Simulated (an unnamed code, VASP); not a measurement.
# CsBr in two plane-wave programs

Aim: how closely do two programs agree when they are given the same cell, functional and k mesh? The cell comes out of the VASP series on this material, whose earlier steps may have relaxed, scaled or displaced it; both programs get it as it stands.

Method: plane waves, with VASP 6.6.1 beside it; relaxation of cell and atoms at LDA and relaxation of cell and atoms at r2SCAN with rVV10, in the unnamed code.

## (1) Starting point

Symmetry: Pm-3m, No. 221, cubic system. Conventional cell: a = 4.146 Å, b = 4.146 Å, c = 4.146 Å, α = 90.00°, β = 90.00°, γ = 90.00°. Cs has 8 Br at 3.59 Å nearest. Br has 8 Cs at 3.59 Å nearest. Farther neighbours and most contacts between anions are not listed.

Structure file:

```
Cs Br
1.0
     4.14634    0.00000    0.00000
     0.00000    4.14634    0.00000
     0.00000    0.00000    4.14634
Cs Br
1 1
Cartesian
  0.0000 0.0000 0.0000
  2.0732 2.0732 2.0732
```

## (2) VASP: relaxation of cell and atoms, LDA

The relaxed volume is the usual yardstick between codes: its relative difference is about their pressure difference at one cell divided by the bulk modulus.

Lines of VASP's logs that name or quote its potential files are left out.

The input, INCAR:

```
SYSTEM = CsBr
PREC = Accurate
ENCUT = 450
EDIFF = 1E-06
NELM = 100
ISMEAR = 0
SIGMA = 0.03
LREAL = .FALSE.
ALGO = Normal
GGA = CA
NBANDS = 14
LORBIT = 11
LWAVE = .FALSE.
LCHARG = .FALSE.
KPAR = 4
IBRION = 2
NSW = 50
ISIF = 3
EDIFFG = -0.006
```

The input, POSCAR:

```
CsBr
1.0
    4.1463386024      0.0000000000      0.0000000000
    0.0000000000      4.1463386024      0.0000000000
    0.0000000000      0.0000000000      4.1463386024
Cs Br
1 1
Direct
    0.0000000000      0.0000000000      0.0000000000
    0.5000000000      0.5000000000      0.5000000000
```

The input, KPOINTS:

```
Automatic mesh
0
Gamma
6 6 6
0 0 0
```

The projector-augmented-wave data sets are Cs_sv and Br (LDA family, release 64).

Command:

```console
$ mpirun -np 4 vasp_std
```

Numbers of over 12 decimals in the logs are rounded to 6 here.

The log of the run:

```text
[banner, memory and clock lines left out]
running    4 mpi-ranks, on    1 nodes
 distrk:  each k-point on    1 cores,    4 groups
 distr:  one band on    1 cores,    1 groups

 POSCAR found type information on POSCAR CsBr
 POSCAR found :  2 types and       2 ions
 LDA part: xc-table for (Slater(with rela. corr.)+CA(PZ))
 , standard interpolation
 POSCAR, INCAR and KPOINTS ok, starting setup
 FFT: planning ... GRIDC
 FFT: planning ... GRID_SOFT
 FFT: planning ... GRID
 WAVECAR not read
 entering main loop
       N       E                     dE             d eps       ncg     rms          rms(c)
DAV:   1     0.854557884609E+02    0.85456E+02   -0.63682E+03   560   0.894E+02
DAV:   2    -0.513540377323E+00   -0.85969E+02   -0.79259E+02   830   0.156E+02
DAV:   3    -0.697529389722E+01   -0.64618E+01   -0.64308E+01   728   0.475E+01
DAV:   4    -0.703288532853E+01   -0.57591E-01   -0.57581E-01   662   0.533E+00
DAV:   5    -0.703321045908E+01   -0.32513E-03   -0.32513E-03   686   0.421E-01    0.179E+00
DAV:   6    -0.683264590366E+01    0.20056E+00   -0.18681E-01   656   0.256E+00    0.105E+00
DAV:   7    -0.679592777313E+01    0.36718E-01   -0.91044E-02   680   0.169E+00    0.519E-01
DAV:   8    -0.679346083994E+01    0.24669E-02   -0.85614E-03   674   0.527E-01    0.789E-02
DAV:   9    -0.679318636847E+01    0.27447E-03   -0.52349E-04   686   0.156E-01    0.561E-02
DAV:  10    -0.679320049212E+01   -0.14124E-04   -0.79798E-05   602   0.531E-02    0.155E-02
DAV:  11    -0.679320049277E+01   -0.65188E-09   -0.17781E-05   674   0.247E-02    0.425E-03
DAV:  12    -0.679319960993E+01    0.88284E-06   -0.25677E-06   618   0.104E-02
   1 F= -.67931996E+01 E0= -.67931996E+01  d E =-.679320E+01
 curvature:   0.00 expect dE= 0.000E+00 dE for cont linesearch  0.000E+00
 trial: gam= 0.00000 g(F)=  0.000E+00 g(S)=  0.611E-06 ort = 0.000E+00 (trialstep = 0.100E+01)
 search vector abs. value=  0.611E-06
 reached required accuracy - stopping structural energy minimisation
```

From OUTCAR (step 2):

```text
ion  position               nearest neighbor table
   1  0.000  0.000  0.000-
   2  0.500  0.500  0.500-

  LATTYP: Found a simple cubic cell.
 ALAT       =     4.1463386024

 Subroutine GETGRP returns: Found 48 space group operations
 (whereof 48 operations were pure point group operations)

The static configuration has the point symmetry O_h .

 Found     20 irreducible k-points:

   k-points           NKPTS =     20   k-points in BZ     NKDIM =     20   number of bands    NBANDS=     14

   dimension x,y,z NGX =    30 NGY =   30 NGZ =   30
   dimension x,y,z NGXF=    60 NGYF=   60 NGZF=   60

   ENCUT  =  450.0 eV  33.07 Ry    5.75 a.u.   7.17  7.17  7.17*2*pi/ulx,y,z

   NELECT =      16.0000    total number of electrons

 k-points in reciprocal lattice and weights: Automatic mesh
   0.00000000  0.00000000  0.00000000       0.005
   0.16666667  0.00000000  0.00000000       0.028
   0.33333333  0.00000000  0.00000000       0.028
   0.50000000  0.00000000  0.00000000       0.014
   0.16666667  0.16666667  0.00000000       0.056
   0.33333333  0.16666667  0.00000000       0.111
   0.50000000  0.16666667  0.00000000       0.056
   0.33333333  0.33333333  0.00000000       0.056
   0.50000000  0.33333333  0.00000000       0.056
[...]
0.50000000  0.50000000  0.33333333       0.028
   0.50000000  0.50000000  0.50000000       0.005

 average (electrostatic) potential at core
       1 -47.8240       2 -69.0315

 E-fermi :   0.3221

 k-point     1 :       0.0000    0.0000    0.0000
  band No.  band energies     occupation
    ...
      4      -6.0088      2.00000
      5      -6.0088      2.00000
      6       0.1808      2.00000
      7       0.1808      2.00000
      8       0.1808      2.00000
      9       4.6893      0.00000
     10       4.6893      0.00000
     11       4.7190      0.00000
     12       9.4981      0.00000
     13       9.4981      0.00000
    ...

 k-point     2 :       0.1667    0.0000    0.0000
  band No.  band energies     occupation
    ...
      4      -5.9689      2.00000
      5      -5.9689      2.00000
      6      -0.3443      2.00000
      7       0.1010      2.00000
      8       0.1010      2.00000
      9       4.8868      0.00000
     10       5.4056      0.00000
     11       5.4887      0.00000
     12       9.3293      0.00000
     13       9.3293      0.00000
    ...

 k-point     3 :       0.3333    0.0000    0.0000
  band No.  band energies     occupation
    ...
      4      -5.8861      2.00000
      5      -5.8861      2.00000
      6      -1.1417      2.00000
      7      -0.0649      2.00000
      8      -0.0649      2.00000
      9       5.4180      0.00000
     10       6.9164      0.00000
     11       7.1164      0.00000
     12       9.0821      0.00000
     13       9.2330      0.00000
    ...

  Total       -0.0029066     -0.0029066     -0.0029066      0.0000000     -0.0000000     -0.0000000
  in kB       -0.0653290     -0.0653290     -0.0653290      0.0000000     -0.0000000     -0.0000000
  external PRESSURE =      -0.0653290 kB  Pullay stress =       0.0000000 kB

  energy-cutoff  :      450.00
  volume of cell :       71.28
      direct lattice vectors                 reciprocal lattice vectors
     4.146338602  0.000000000  0.000000000     0.241176637  0.000000000  0.000000000
     0.000000000  4.146338602  0.000000000     0.000000000  0.241176637  0.000000000
     0.000000000  0.000000000  4.146338602     0.000000000  0.000000000  0.241176637

 POSITION                                       TOTAL-FORCE (eV/Angst)
 -----------------------------------------------------------------------------------
      0.00000      0.00000      0.00000         0.000000      0.000000      0.000000
      2.07317      2.07317      2.07317         0.000000      0.000000      0.000000
 -----------------------------------------------------------------------------------
    total drift:                                0.000000      0.000000     -0.000000

  FREE ENERGIE OF THE ION-ELECTRON SYSTEM (eV)
  ---------------------------------------------------
  free  energy   TOTEN  =        -6.7931996099 eV

  energy  without entropy=       -6.7931996099  energy(sigma->0) =       -6.79319961

 reached required accuracy - stopping structural energy minimisation

 total charge
# of ion       s       p       d       tot
------------------------------------------
    1        1.835   4.679   0.045   6.558
    2        1.603   3.276   0.003   4.882
--------------------------------------------------
tot          3.438   7.954   0.048  11.440

[... 3 further parts left out ...]
```

CONTCAR:

```
CsBr
   1.00000000000000
     4.1463386024000002    0.0000000000000000    0.0000000000000000
     0.0000000000000000    4.1463386024000002    0.0000000000000000
     0.0000000000000000    0.0000000000000000    4.1463386024000002
  Cs              Br
     1     1
Direct
     0.0000000000000000    0.0000000000000000    0.0000000000000000
     0.5000000000000000    0.5000000000000000    0.5000000000000000
```

## (3) the unnamed code: relaxation of cell and atoms, LDA

The unnamed code runs on its default PAW (the set named soft_2) files.

The same cell, functional (in two slightly different forms), mesh and smearing now go to the unnamed code, which takes its cutoff from its data sets.

The input, input.yaml:

```yaml
crystal:
  lattice:
    - [4.1463386024, 0.0, 0.0]
    - [0.0, 4.1463386024, 0.0]
    - [0.0, 0.0, 4.1463386024]
  atoms:
    - { symbol: Cs, position: [0.0, 0.0, 0.0] }
    - { symbol: Br, position: [0.5, 0.5, 0.5] }
hamiltonian:
  xc: lda
  pseudopotentials: { kind: paw }
kpoints:
  mp_grid: { grid: [6, 6, 6] }
scf:
  occupations: { method: gaussian, width: 0.03 }
relax:
  f_tol: 0.01
  max_steps: 60
  cell: { stress_tol: 0.05 }
output:
  forces: true
  stress: true
```

Command:

```console
$ dft run input.yaml --threads 4 --pin off --max-ram 9216MiB --backend cpu --events-out ev --progress --plain --runs-dir out
```

The log of the run:

```text
Engine: dft, aarch64-unknown-linux-gnu
Pseudopotentials: kind: paw
Pseudopotential: Cs, paw, valence charge 9, recommended cutoff 420 eV (normal), Cs.paw
Pseudopotential: Br, paw, valence charge 7, recommended cutoff 420 eV (normal), Br.paw
Functional definition: SPW92
  exchange = slater_x
  correlation = pw_c
Crystal: 2 atoms, lattice volume = 71.284 Å³
Basis set: ecut = 420 eV, 1365 PW (Γ)
Bands: 12, of which v1, the nominal top of the filled ones, is band 8 counted from 1 (7 counted from 0)
Symmetry: 48 space group operations
Space group: Pm-3m (ITA 221), of the structure as read, at distance tolerance 4.1e-5 Å
k-points: 20 of 216
Non-local potential: Cs, projectors of the file, l = 0: 3, l = 1: 2, l = 2: 2, l = 3: 2
Non-local potential: Br, projectors of the file, l = 0: 2, l = 1: 2, l = 2: 2
PAW form: soft (Blöchl's): semilocal exchange-correlation on the pseudo side does not see the compensation charge
PAW frozen core: Cs, regenerated for the run's functional, and the local potential with it (the file was generated under x = pbe(κ = 0.804, μ = 0.219515), c = pbe(β = 0.066725))
PAW frozen core: Br, regenerated for the run's functional, and the local potential with it (the file was generated under x = pbe(κ = 0.804, μ = 0.219515), c = pbe(β = 0.066725))
PAW one-centre angular grid: Cs, 194 points (default); XC on 64 Gauss nodes
PAW one-centre angular grid: Br, 110 points (default); XC on 64 Gauss nodes
Initial density: superposition of atomic densities (neutral atoms: chi_scale 0, normalization atom), corrected by the library's trained network
Initial wavefunctions: pseudopotential atomic-orbital guess
Functional: x = slater, c = lda
SCF iter   1: F=—  HF=-8202.384875 eV  |F-HF|=—  |Δ(HF+E_count)|=         —  Δρ=3.88e-3  dr2=7.58e-3  ethr=1.77e-3  ⟨swp⟩=7.3  Hψ=1668  notcnv=0
preconditioner: auto → none  [insulator: Δε(μ)=4.489 eV  Ē_g=11.758 eV  σ=0.030 eV  W_gap=1.00  n_scr=6 (ndim 8)  ℏωp=16.5 eV  f_vac=0.000  D(μ)=0.00/eV (n_scr^D=0)  ε∞_Penn≈3.0]
SCF iter   2: F=—  HF=-8202.383419 eV  |F-HF|=—  |Δ(HF+E_count)|=   1.46e-3  Δρ=1.94e-3  dr2=1.45e-3  ethr=4.74e-5  ⟨swp⟩=2.0  Hψ=637  notcnv=0
SCF iter   3: F=—  HF=-8202.383300 eV  |F-HF|=—  |Δ(HF+E_count)|=   1.18e-4  Δρ=3.12e-4  dr2=1.03e-4  ethr=9.08e-6  ⟨swp⟩=1.0  Hψ=240  notcnv=0
SCF iter   4: F=—  HF=-8202.383275 eV  |F-HF|=—  |Δ(HF+E_count)|=   2.47e-5  Δρ=3.82e-5  dr2=6.01e-7  ethr=6.42e-7  ⟨swp⟩=2.4  Hψ=351  notcnv=0
SCF iter   5: F=—  HF=-8202.383275 eV  |F-HF|=—  |Δ(HF+E_count)|=   5.09e-7  Δρ=1.01e-5  dr2=4.43e-8  ethr=3.75e-9  ⟨swp⟩=2.5  Hψ=427  notcnv=0
SCF iter   6: F=-8202.383275 eV  HF=-8202.383275 eV  |F-HF|=2.06e-9  |Δ(HF+E_count)|=   2.25e-9  Δρ=1.89e-6  dr2=2.71e-9  ethr=2.77e-10  ⟨swp⟩=3.0  Hψ=994  notcnv=0
SCF 1 converged in 6 iterations: F = -8202.383275 eV  dr2 = 2.71e-9
  greatest PAW one-centre occupation: 0.928 electrons in one spin orbital (limit 2), on the Cs atom at site 0 (counted from 0), in its partial waves of l = 0
relax step   1: F+E_penalty+E_count = -8202.38327494 eV  Δ(F+E_penalty+E_count) = +0.000e0 eV  max|allowed force component| = 8.217e-32 eV/Å  Δτ_max = 0.0000 Å  P = -0.101 GPa  Ω = 71.284 Å³  (6 SCF iters, dr2 threshold 1.00e-7 eV, accepted)
[...]
relax step   2: F+E_penalty+E_count = -8202.38337441 eV  Δ(F+E_penalty+E_count) = -9.947e-5 eV  max|allowed force component| = 2.169e-30 eV/Å  Δτ_max = 0.0000 Å  P = -0.047 GPa  Ω = 71.100 Å³  energy of the carried Pulay correction = +1.422e-5 eV  (4 SCF iters, dr2 threshold 2.54e-8 eV, accepted)
[...]
relax step   3: F+E_penalty+E_count = -8202.38336878 eV  Δ(F+E_penalty+E_count) = +5.636e-6 eV  max|allowed force component| = 2.038e-30 eV/Å  Δτ_max = 0.0000 Å  P = -0.047 GPa  Ω = 71.100 Å³  stress off target by 4.73e-2 GPa  SCF on the basis re-selected at this cell (its energy is not comparable with the rows above)  (4 SCF iters)
basis re-selected at this cell: Δ(F+E_penalty+E_count) = +5.636e-6 eV, ΔP = -0.000 GPa vs the last step (what re-selecting the basis moved, of the pressure what is left beyond the Pulay correction that the steps carried, after the strain that the cell walked since its last selection, with what the two solves' SCF thresholds leave and, on support functions, any second-order correction that the steps lacked; it is no m [...]
SCF converged after 4 iterations
Free energy (F): -8202.383369 eV
Harris-Foulkes:  -8202.383369 eV  (|F-HF|=1.09e-11)
Internal energy: -8202.383369 eV  (E = F + TS)
E sigma→0 (E₀):  -8202.383369 eV
Fermi energy:    6.016008 eV
--- Per-component energies (eV) ---
  E_band       = -46.969318
  E_kinetic    = 278.411964
  E_local      = -378.586714  (includes V_loc(G=0)·N_el)
  E_nonlocal   = 104.415527
  E_hartree    = 108.921201
  E_xc         = -435.794350
  E_vxc        = -233.744949  (∫ρ·V_xc dr)
  E_paw        = -7063.588901  (= ΣΔE_a)
  E_vpaw       = -35.307545  (= ΣTr[D̂ρ^β])
  E_aug_tail   = -0.000001  (compensation charges beyond the density's cutoff)
  E_ewald      = -816.639162
  E_core_change = 0.477068  (= ΣΔE_core)
  E_smearing   = -0.000000  (= −TS)
  E_closure    = 0.000000  (closes the sum)
  Σ components = -8202.383369   (vs F -8202.383369, Δ=0.00e0)
--- Forces (eV/Å), atoms counted from 1 ---
  atom   1  Cs    -0.00000000    -0.00000000    -0.00000000
  atom   2  Br     0.00000000     0.00000000     0.00000000
  max |Σ_I F_I| component: 3.81e-30 eV/Å
--- Stress (GPa, compression-positive) ---
       -0.047342       0.000000       0.000000
        0.000000      -0.047342      -0.000000
        0.000000      -0.000000      -0.047342
  P = ⅓ Tr σ = -0.0473 GPa (-0.473 kbar)
--- Relaxed structure (2 steps of the walk, 2 accepted, 1 SCFs on fresh bases) ---
  F+E_penalty+E_count = -8202.38336878 eV   max|allowed force component| = 2.038e-30 eV/Å   (the final SCF, on the basis selected at the relaxed cell)
  cell:  # Å, volume = 71.1002 Å³
    - [4.142764, 0, 0]
    - [0.0, 4.142764, 0]
    - [0.0, 0, 4.142764]
  atoms:
    - { symbol: Cs, position: [0, 0, 0.0] }
    - { symbol: Br, position: [0.500000, 0.500000, 0.500000] }
```

Run time: 1.8 s. Hardware: 4 threads of Arm Neoverse V2, shared host; peak memory 0.34 GiB; 3.6 s of CPU time.

## (4) Differences

Known differences besides the PAW data sets themselves: the two LDA forms differ slightly; both relaxations stop at a tolerance, which leaves soft axes loose, and VASP keeps its plane-wave basis; the cutoff is 420 eV in the unnamed code and 450 eV in VASP; the unnamed code makes its cores anew for this functional, VASP keeps those of its LDA data sets; the unnamed code adds a Pulay correction to the stress that steers its cell, VASP none. Total energies have different zeros and are not compared.

Compared:

```
                                         quantity  unnamed  VASP  difference
                                      volume (Å³)   71.10  71.28     -0.26 %
edge a after relaxation, in the typed setting (Å)   4.143  4.146     -0.08 %
```

The walks stopped with -0.05 GPa left in the unnamed code and -0.01 GPa in VASP; each walk ends within a tolerance, so the volume difference is uncertain by about these residues over the bulk modulus, most in soft cells.

(Continued in part 2 of 2.)

[Lines on the potential files, build, host, timing and source positions are cut from VASP's logs without a mark.]

[Logs are printed without paths, hosts, clocks, repeated set-up lines and the standing remarks that a program may print on its own settings, such as how far it seeks lower states.]

[Hosts, paths, dates, database ids (printed as entryN), source tags and the programs' standing remarks are cut or masked in the printed files.]
